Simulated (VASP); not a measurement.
# Ta2O5 (P1) in VASP: further runs, part 2 of 2

VASP 6.6.1. Earlier steps stand in the parts before.

## Step 3: Single point, PBEsol

Input file INCAR:

```
ALGO = Normal ; EDIFF = 1E-7
ENCUT = 520 ; GGA = PS
ISIF = 2 ; ISMEAR = 0
LASPH = T ; LCHARG = T
LELF = T ; LREAL = F
LVHAR = T ; LWAVE = F
NBANDS = 35 ; NELM = 60
PREC = Accurate ; SIGMA = 0.03
```

Input file KPOINTS:

```
k-points
0
Gamma
  8 8 4
```

Input file POSCAR:

```
Ta2O5
1.0
    3.7949733367     -0.0038982707      0.5747852286
    0.0024042403      3.8698389334      0.0096178622
    0.9161085726      0.0116711858      6.7077562337
Ta O
2 5
Direct
    0.6392438042     -0.0209578495      0.5780754072
   -0.0678066496      0.0209561547     -0.0066466791
    0.6353624599      0.4937476200      0.5843980599
    0.1001865529     -0.0011996243      0.6560804925
   -0.0639674860      0.5062506002     -0.0129717269
    0.4712411025      0.0011997121     -0.0846488940
   -0.2142597838      0.0000033869      0.2857133404
```

Potentials or basis: VASP PAW PBE potentials, release 64 (Ta_pv, O).

The run is started by

```console
> cat potpaw_PBE.64/Ta_pv/POTCAR potpaw_PBE.64/O/POTCAR > POTCAR
> mpirun -np 1 vasp_std > vasp.out
```

OUTCAR:

```text
EDIFF = 1E-7
   ENCUT = 520
   GGA = PS
   ISIF = 2
   ISMEAR = 0
   LASPH = T
   LREAL = F
   NELM = 60
   PREC = Accurate

 ion  position               nearest neighbor table
   1  0.639  0.979  0.578-   3 1.88   7 1.90   4 1.99   4 1.99   3 1.99   6 2.19   2 3.31   2 3.32

   2  0.932  0.021  0.993-   5 1.88   7 1.90   6 1.99   6 1.99   5 1.99   4 2.19   1 3.31   1 3.32

   3  0.635  0.494  0.584-   1 1.88   1 1.99
   4  0.100  0.999  0.656-   1 1.99   1 1.99   2 2.19
   5  0.936  0.506  0.987-   2 1.88   2 1.99
   6  0.471  0.001  0.915-   2 1.99   2 1.99   1 2.19
   7  0.786  0.000  0.286-   2 1.90   1 1.90

  LATTYP: Found a triclinic cell.
 ALAT       =     6.7750600062
 B/A-ratio  =     0.5665273632
 C/A-ratio  =     0.5711907538
 COS(alpha) =     0.0000291815
 COS(beta)  =     0.0042838444
 COS(gamma) =     0.2845721757

  Lattice vectors:

 A1 = (   2.8788647641,  -0.0155694565,  -6.1329710051)
 A2 = (   3.7949733367,  -0.0038982707,   0.5747852286)
 A3 = (  -0.0024042403,  -3.8698389334,  -0.0096178622)

Analysis of symmetry for initial positions (statically):
=====================================================================
 Subroutine PRICEL returns:
 Original cell was already a primitive cell.

 Routine SETGRP: Setting up the symmetry group for a
 triclinic supercell.

 Subroutine GETGRP returns: Found  1 space group operations
 (whereof  1 operations were pure point group operations)
 out of a pool of  2 trial point group operations.

The static configuration has the point symmetry C_1 .

Analysis of symmetry for dynamics (positions and initial velocities):
=====================================================================
 Subroutine PRICEL returns:
 Original cell was already a primitive cell.
[... 133 lines left out ...]
   ISMEAR =     0;   SIGMA  =   0.03  broadening in eV -4-tet -1-fermi 0-gaus
   EFERMI_NEDOS =   21; number of points for ismear=-14 and -15
   IALGO  =     38    algorithm
   IMIX   =      4    mixing-type and parameters
     AMIX     =   0.40;   BMIX     =  1.00
     AMIX_MAG =   1.60;   BMIX_MAG =  1.00
  volume/ion in A,a.u.               =      13.78        93.00
  Fermi-wavevector in a.u.,A,eV,Ry     =   1.332323  2.517725 24.151489  1.775084
  Thomas-Fermi vector in A             =   2.461267
   LORBIT       =      0    0 simple, 1 ext, 2 COOP (PROOUT), +10 PAW based schemes
   GGA     = PS    functional components
   LHFCALC =     F    Hartree Fock is set to
   AEXX    =    0.0000 exact exchange contribution
   IVDW    =     0    specifies the selected vdW correction
   LEPSILON=     F    determine dielectric tensor
   LRPA    =     F    only Hartree local field effects (RPA)
 non-spin polarized calculation
 Gauss-broadening in eV      SIGMA  =   0.03
  energy-cutoff  :      520.00
  volume of cell :       96.47
 maximum number of plane-waves:      2618
 NGX is ok and might be reduce to    30
   NGX = 15   NGY = 15   NGZ = 25

 number of electron      51.9999994 magnetization

 Free energy of the ion-electron system (eV)
  ---------------------------------------------------
  ext. energy  EPLUGINS =         0.00000000
  ---------------------------------------------------
  free energy    TOTEN  =       -71.12918040 eV

  energy without entropy =      -71.12918040  energy(sigma->0) =      -71.12918040

 E-fermi :   1.0811     XC(G=0): -10.1469

 val. band max:        0.9005331073   @ k =   0.5000   0.5000   0.5000
 cond. band min:       3.0946036515   @ k =   0.0000   0.0000   0.5000
 fundamental gap:      2.1940705442
 Fermi energy:         1.0810787616

 k-point     1 :       0.0000    0.0000    0.0000
  band No.  band energies     occupation
      1     -33.6620      2.00000
      2     -33.4785      2.00000
      3     -33.4142      2.00000
      4     -33.4046      2.00000
      5     -33.2847      2.00000
      6     -33.2643      2.00000
[... 901 lines left out ...]
     34       8.5950      0.00000
     35       9.5771      0.00000

 [... further k-points ...]
[... 5 lines left out ...]
  --------------------------------------------------------------------------------------
  -------------------------------------------------------------------------------------
  Total        0.4213287      0.7397489      0.4870286      0.0011411     -0.0034598      0.0003747
  in kB        6.9973293     12.2855779      8.0884580      0.0189515     -0.0574600      0.0062237
  external PRESSURE =       9.1237884 kB  Pullay stress =       0.0000000 kB

 VOLUME and BASIS-vectors are now :
 -----------------------------------------------------------------------------
  energy-cutoff  :      520.00
  volume of cell :       96.47
      direct lattice vectors                 reciprocal lattice vectors
     3.794973337 -0.003898271  0.574785229     0.269072266 -0.000075836 -0.036748283
     0.002404240  3.869838933  0.009617862     0.000340588  0.258409709 -0.000496137
     0.916108573  0.011671186  6.707756234    -0.023057194 -0.000364020  0.152230807

 POSITION                                       TOTAL-FORCE (eV/Angst)
 -----------------------------------------------------------------------------------
      2.95785      3.79299      4.25443        -0.009549      0.068691      0.055629
      4.44772      0.08906      7.19918         0.009423     -0.068826     -0.055624
      2.94774      1.91507      4.28995         0.000377     -0.078296      0.001270
      0.98365      3.87246      4.46802         0.000584      0.003643      0.004174
      4.45766      1.96698      7.16363         0.000227      0.078582     -0.001145
      2.62691      0.01349      6.41083        -0.000867     -0.003661     -0.004661
      3.24361      0.00028      2.36813        -0.000194     -0.000132      0.000357
 -----------------------------------------------------------------------------------
    total drift:                                0.000327      0.000177     -0.000395

  FREE ENERGIE OF THE ION-ELECTRON SYSTEM (eV)
  ---------------------------------------------------
  free  energy   TOTEN  =       -71.1291803993 eV

  energy  without entropy=      -71.1291803993  energy(sigma->0) =      -71.12918040
```

stdout:

```text
POSCAR found type information on POSCAR TaO
 POSCAR found :  2 types and       7 ions
 scaLAPACK will be used
 -----------------------------------------------------------------------------
|                                                                             |
|                                                                             |
|     You enforced a specific xc type in the INCAR file but a different       |
|     I HOPE YOU KNOW WHAT YOU ARE DOING!                                     |
|                                                                             |
 -----------------------------------------------------------------------------

 LDA part: xc-table for (Slater+PW92), standard interpolation
 POSCAR, INCAR and KPOINTS ok, starting setup
 FFT: planning ... GRIDC
 FFT: planning ... GRID_SOFT
 FFT: planning ... GRID
 WAVECAR not read
 entering main loop
```

Wall time 4 min (1 thread of AMD EPYC 9R45 (Zen 5), shared host); peak memory 0.42 GiB.

Results:

- Free energy: -71.1292 eV
- Pressure: 0.9 GPa
- Largest force: 0.089 eV/Å
- Band gap on the k mesh: 2.19 eV, indirect (least direct gap 2.88 eV)

Forces on the atoms (eV/Å):
```
Ta  -0.010  0.069  0.056
Ta   0.009 -0.069 -0.056
O    0.000 -0.078  0.001
O    0.001  0.004  0.004
O    0.000  0.079 -0.001
O   -0.001 -0.004 -0.005
O    0.000  0.000  0.000
```

Caveat: the PAW data sets were made with another functional, which shifts forces and pressure a little; spin-orbit coupling is left out, which moves the levels of the heavy elements. A k mesh can miss the band edges.
